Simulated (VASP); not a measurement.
# Rh in VASP: single point with PBEsol

Aim: the single point of Rh with PBEsol.

Everything below comes from runs of VASP 6.6.1. Logs are shortened: lines on timing, memory, paths and dates and some standing lists are left out, and cuts for length are marked.

**1. The cell of the first run**

The cell holds a slab with vacuum, 9 atoms: a = 2.684 Å, b = 2.684 Å, c = 30.532 Å, α = 90.00°, β = 90.00°, γ = 60.00°.

**2. Single point, PBEsol**

The input, INCAR:

```
SYSTEM = Rh
PREC = Accurate
ENCUT = 520
EDIFF = 1E-6
ISMEAR = -1
SIGMA = 0.05
LREAL = .False.
LASPH = .True.
NELM = 100
ALGO = Normal
ISIF = 2
LWAVE = .False.
LCHARG = .True.
GGA = PS
LELF = .True.
LVHAR = .True.
NBANDS = 78
```

The input, KPOINTS:

```
regular mesh
0
Gamma
  12 12 1
  0 0 0
```

The input, POSCAR:

```
Rh
1.0
    2.6839652093      0.0000000000      0.0000000000
    1.3419826047      2.3243820541      0.0000000000
    0.0000000000      0.0000000000     30.5315873341
Rh
9
Direct
    0.0000000000      0.0000000000      0.7839778795
    0.3333333333      0.3333333333      0.7141434229
    0.6666666667      0.6666666667      0.6432930769
    0.0000000000      0.0000000000      0.5717764320
    0.3333333333      0.3333333333      0.5000000000
    0.6666666667      0.6666666667      0.4282235680
    0.0000000000      0.0000000000      0.3567069231
    0.3333333333      0.3333333333      0.2858565771
    0.6666666667      0.6666666667      0.2160221205
```

Potentials or basis: VASP PAW PBE potentials, release 64 (Rh_pv).

Run with:

```bash
$ cat potpaw_PBE.64/Rh_pv/POTCAR > POTCAR
$ mpirun -np 1 vasp_std > vasp.out
```

OUTCAR:

```text
SYSTEM = Rh
   PREC = Accurate
   ENCUT = 520
   EDIFF = 1E-6
   ISMEAR = -1
   LREAL = .False.
   LASPH = .True.
   NELM = 100
   ISIF = 2
   GGA = PS

 ion  position               nearest neighbor table
   1  0.000  0.000  0.784-   2 2.64   2 2.64   2 2.64
   2  0.333  0.333  0.714-   1 2.64   1 2.64   1 2.64   3 2.66   3 2.66   3 2.66
   3  0.667  0.667  0.643-   2 2.66   2 2.66   2 2.66   4 2.68   4 2.68   4 2.68
   4  0.000  0.000  0.572-   3 2.68   3 2.68   3 2.68   5 2.68   5 2.68   5 2.68
   5  0.333  0.333  0.500-   6 2.68   6 2.68   4 2.68   4 2.68   4 2.68   6 2.68
   6  0.667  0.667  0.428-   7 2.68   7 2.68   7 2.68   5 2.68   5 2.68   5 2.68
   7  0.000  0.000  0.357-   8 2.66   8 2.66   8 2.66   6 2.68   6 2.68   6 2.68
   8  0.333  0.333  0.286-   9 2.64   9 2.64   9 2.64   7 2.66   7 2.66   7 2.66
   9  0.667  0.667  0.216-   8 2.64   8 2.64   8 2.64

  LATTYP: Found a hexagonal cell.
 ALAT       =     2.6839652093
 C/A-ratio  =    11.3755525699

  Lattice vectors:

 A1 = (  -1.3419826047,  -2.3243820541,   0.0000000000)
 A2 = (   2.6839652093,   0.0000000000,   0.0000000000)
 A3 = (   0.0000000000,   0.0000000000,  30.5315873341)

Analysis of symmetry for initial positions (statically):
=====================================================================
 Subroutine PRICEL returns:
 Original cell was already a primitive cell.

 Routine SETGRP: Setting up the symmetry group for a
 hexagonal supercell.

 Subroutine GETGRP returns: Found 12 space group operations
 (whereof  6 operations were pure point group operations)
 out of a pool of 24 trial point group operations.

The static configuration has the point symmetry C_3v.
 The point group associated with its full space group is D_3d.

Analysis of symmetry for dynamics (positions and initial velocities):
=====================================================================
 Subroutine PRICEL returns:
 Original cell was already a primitive cell.

 Routine SETGRP: Setting up the symmetry group for a
 hexagonal supercell.

 Subroutine GETGRP returns: Found 12 space group operations
 (whereof  6 operations were pure point group operations)
 out of a pool of 24 trial point group operations.

The dynamic configuration has the point symmetry C_3v.
 The point group associated with its full space group is D_3d.

 Subroutine INISYM returns: Found 12 space group operations
 (whereof  6 operations are pure point group operations),
 and found     1 'primitive' translations

----------------------------------------------------------------------------------------

                                     Primitive cell

  volume of cell :     190.4732

  direct lattice vectors                    reciprocal lattice vectors
     2.683965209  0.000000000  0.000000000     0.372583071 -0.215110936  0.000000000
     1.341982605  2.324382054  0.000000000     0.000000000  0.430221873  0.000000000
     0.000000000  0.000000000 30.531587334     0.000000000  0.000000000  0.032752965

  length of vectors
     2.683965209  2.683965209 30.531587334     0.430221873  0.430221873  0.032752965

  position of ions in fractional coordinates (direct lattice)
     0.000000000  0.000000000  0.783977879
     0.333333333  0.333333333  0.714143423
     0.666666667  0.666666667  0.643293077
     0.000000000  0.000000000  0.571776432
     0.333333333  0.333333333  0.500000000
     0.666666667  0.666666667  0.428223568
     0.000000000  0.000000000  0.356706923
     0.333333333  0.333333333  0.285856577
     0.666666667  0.666666667  0.216022120

  ion indices of the primitive-cell ions
   primitive index   ion index
                 1           1
                 2           2
                 3           3
                 4           4
                 5           5
                 6           6
                 7           7
                 8           8
                 9           9

----------------------------------------------------------------------------------------

 KPOINTS: regular mesh

Automatic generation of k-mesh.
 Grid dimensions read from file:
 generate k-points for:   12   12    1

 Generating k-lattice:

  Cartesian coordinates                     Fractional coordinates (reciprocal lattice)
     0.031048589 -0.017925911  0.000000000     0.083333333  0.000000000  0.000000000
     0.000000000  0.035851823  0.000000000     0.000000000  0.083333333  0.000000000
     0.000000000  0.000000000  0.032752965     0.000000000  0.000000000  1.000000000

  Length of vectors
     0.035851823  0.035851823  0.032752965

  Shift w.r.t. Gamma in fractional coordinates (k-lattice)
     0.000000000  0.000000000  0.000000000

 Subroutine IBZKPT returns following result:
 ===========================================

 Found     19 irreducible k-points:

 Following reciprocal coordinates:
            Coordinates               Weight
  0.000000  0.000000  0.000000      1.000000
  0.083333 -0.000000  0.000000      6.000000
  0.166667  0.000000  0.000000      6.000000
  0.250000 -0.000000  0.000000      6.000000
  0.333333  0.000000  0.000000      6.000000
  0.416667 -0.000000  0.000000      6.000000
[... 11 lines left out ...]
 -0.416667  0.250000  0.000000     12.000000
 -0.333333  0.333333  0.000000      2.000000
   k-points           NKPTS =     19   k-points in BZ     NKDIM =     19   number of bands    NBANDS=     78
   number of dos      NEDOS =    301   number of ions     NIONS =      9
   total plane-waves  NPLWV =  96000
   dimension x,y,z NGX =    20 NGY =   20 NGZ =  240
   dimension x,y,z NGXF=    40 NGYF=   40 NGZF=  480
   ions per type =               9
   NGX,Y,Z   is equivalent  to a cutoff of  12.39, 12.39, 13.07 a.u.
   NGXF,Y,Z  is equivalent  to a cutoff of  24.78, 24.78, 26.14 a.u.
 SYSTEM =  Rh
   PREC   = accura    normal or accurate (medium, high low for compatibility)
   ISTART =      0    job   : 0-new  1-cont  2-samecut
   ICHARG =      2    charge: 1-file 2-atom 10-const
   ISPIN  =      1    spin polarized calculation?
   LNONCOLLINEAR =      F non collinear calculations
   LSORBIT =      F    spin-orbit coupling
   LASPH  =      T    aspherical Exc in radial PAW
   ENCUT  =  520.0 eV  38.22 Ry    6.18 a.u.   4.99  4.99 56.77*2*pi/ulx,y,z
   NELM   =    100;   NELMIN=  2; NELMDL= -5     # of ELM steps
   EDIFF  = 0.1E-05   stopping-criterion for ELM
   LREAL  =      F    real-space projection
   EDIFFG = 0.1E-04   stopping-criterion for IOM
   NSW    =      0    number of steps for IOM
   IBRION =     -1    ionic relax: 0-MD 1-quasi-New 2-CG
   NFREE  =      0    steps in history (QN), initial steepest desc. (CG)
   ISIF   =      2    stress and relaxation
   ISYM   =      2    0-nonsym 1-usesym 2-fastsym
   POTIM  = 0.5000    time-step for ionic-motion
   TEBEG  =    0.0;   TEEND  =   0.0 temperature during run
   PSTRESS=    0.0 pullay stress
   NELECT =     135.0000    total number of electrons
   NUPDOWN=      -1.0000    fix difference up-down
   EMIN   =  10.00;   EMAX   =-10.00  energy-range for DOS
   EFERMI =   0.00;   METHOD = LEGACY
   ISMEAR =    -1;   SIGMA  =   0.05  broadening in eV -4-tet -1-fermi 0-gaus
   EFERMI_NEDOS =   21; number of points for ismear=-14 and -15
   IALGO  =     38    algorithm
   IMIX   =      4    mixing-type and parameters
     AMIX     =   0.40;   BMIX     =  1.00
     AMIX_MAG =   1.60;   BMIX_MAG =  1.00
  volume/ion in A,a.u.               =      21.16       142.82
  Fermi-wavevector in a.u.,A,eV,Ry     =   1.459626  2.758293 28.987309  2.130507
  Thomas-Fermi vector in A             =   2.576171
   LORBIT       =      0    0 simple, 1 ext, 2 COOP (PROOUT), +10 PAW based schemes
   GGA     = PS    functional components
   LHFCALC =     F    Hartree Fock is set to
   AEXX    =    0.0000 exact exchange contribution
   IVDW    =     0    specifies the selected vdW correction
   LEPSILON=     F    determine dielectric tensor
   LRPA    =     F    only Hartree local field effects (RPA)
 non-spin polarized calculation
  energy-cutoff  :      520.00
  volume of cell :      190.47
 maximum number of plane-waves:      5223
   NGX =  9   NGY =  9   NGZ =113

 number of electron     135.0000005 magnetization

 Free energy of the ion-electron system (eV)
  ---------------------------------------------------
  ext. energy  EPLUGINS =         0.00000000
  ---------------------------------------------------
  free energy    TOTEN  =       -71.40703550 eV

  energy without entropy =      -71.31705933  energy(sigma->0) =      -71.36204742

 E-fermi :   5.8016     XC(G=0):  -9.7741

 val. band max:        5.7846016476   @ k =   0.3333   0.0000   0.0000
 cond. band min:       5.8299633155   @ k =   0.4167  -0.0000   0.0000
 fundamental gap:      0.0453616679
 Fermi energy:         5.8015897669

 k-point     1 :       0.0000    0.0000    0.0000
  band No.  band energies     occupation
      1     -41.3198      2.00000
      2     -41.2959      2.00000
      3     -41.1547      2.00000
      4     -41.0153      2.00000
      5     -40.8658      2.00000
      6     -40.7201      2.00000
[... 70 lines left out ...]
     77       6.2232      0.00044
     78       6.2232      0.00044

 k-point     2 :       0.0833   -0.0000    0.0000
  band No.  band energies     occupation
      1     -41.3049      2.00000
      2     -41.2833      2.00000
      3     -41.1469      2.00000
      4     -41.0157      2.00000
      5     -40.8771      2.00000
      6     -40.7695      2.00000
[... 70 lines left out ...]
     77       6.2399      0.00031
     78       6.3180      0.00007
[... 1294 lines left out ...]
     77      11.9267      0.00000
     78      12.4459      0.00000

 k-point    19 :      -0.3333    0.3333    0.0000
  band No.  band energies     occupation
      1     -41.1815      2.00000
      2     -41.1814      2.00000
      3     -41.1655      2.00000
      4     -41.1654      2.00000
      5     -41.1472      2.00000
      6     -41.1390      2.00000
[... 70 lines left out ...]
     77      12.7284      0.00000
     78      12.7284      0.00000

------------------------ aborting loop because EDIFF is reached ----------------------------------------

  FORCE on cell =-STRESS in cart. coord.  units (eV):
  Direction    XX          YY          ZZ          XY          YZ          ZX
  --------------------------------------------------------------------------------------
  -------------------------------------------------------------------------------------
  Total       -4.6057453     -4.6057453     -0.4266348     -0.0000000     -0.0000000     -0.0000000
  in kB      -38.7415254    -38.7415254     -3.5886664     -0.0000000     -0.0000000     -0.0000000
  external PRESSURE =     -27.0239057 kB  Pullay stress =       0.0000000 kB

 VOLUME and BASIS-vectors are now :
 -----------------------------------------------------------------------------
  energy-cutoff  :      520.00
  volume of cell :      190.47
      direct lattice vectors                 reciprocal lattice vectors
     2.683965209  0.000000000  0.000000000     0.372583071 -0.215110936  0.000000000
     1.341982605  2.324382054  0.000000000     0.000000000  0.430221873  0.000000000
     0.000000000  0.000000000 30.531587334     0.000000000  0.000000000  0.032752965

 POSITION                                       TOTAL-FORCE (eV/Angst)
 -----------------------------------------------------------------------------------
      0.00000      0.00000     23.93609         0.000000      0.000000      0.016580
      1.34198      0.77479     21.80393         0.000000      0.000000     -0.007336
      2.68397      1.54959     19.64076         0.000000     -0.000000     -0.012194
      0.00000      0.00000     17.45724        -0.000000     -0.000000     -0.100801
      1.34198      0.77479     15.26579        -0.000000      0.000000      0.000000
      2.68397      1.54959     13.07435         0.000000     -0.000000      0.100801
      0.00000      0.00000     10.89083        -0.000000     -0.000000      0.012194
      1.34198      0.77479      8.72766        -0.000000     -0.000000      0.007336
      2.68397      1.54959      6.59550        -0.000000     -0.000000     -0.016580
 -----------------------------------------------------------------------------------
    total drift:                                0.000000      0.000000      0.000357

  FREE ENERGIE OF THE ION-ELECTRON SYSTEM (eV)
  ---------------------------------------------------
  free  energy   TOTEN  =       -71.4070355030 eV

  energy  without entropy=      -71.3170593290  energy(sigma->0) =      -71.36204742
```

Wall time 5.3 min (1 thread of Intel Xeon 6975P-C (Granite Rapids), shared host); peak memory 0.4 GiB.

Results:

```yaml
Free_energy: -71.4070 eV
Largest_force: 0.101 eV/Å
```

Forces on the atoms (eV/Å):
```
Rh   0.000  0.000  0.017
Rh   0.000  0.000 -0.007
Rh   0.000  0.000 -0.012
Rh   0.000  0.000 -0.101
Rh   0.000  0.000  0.000
Rh   0.000  0.000  0.101
Rh   0.000  0.000  0.012
Rh   0.000  0.000  0.007
Rh   0.000  0.000 -0.017
```

Caveat: the PAW data sets were made with another functional, which shifts forces and pressure a little.
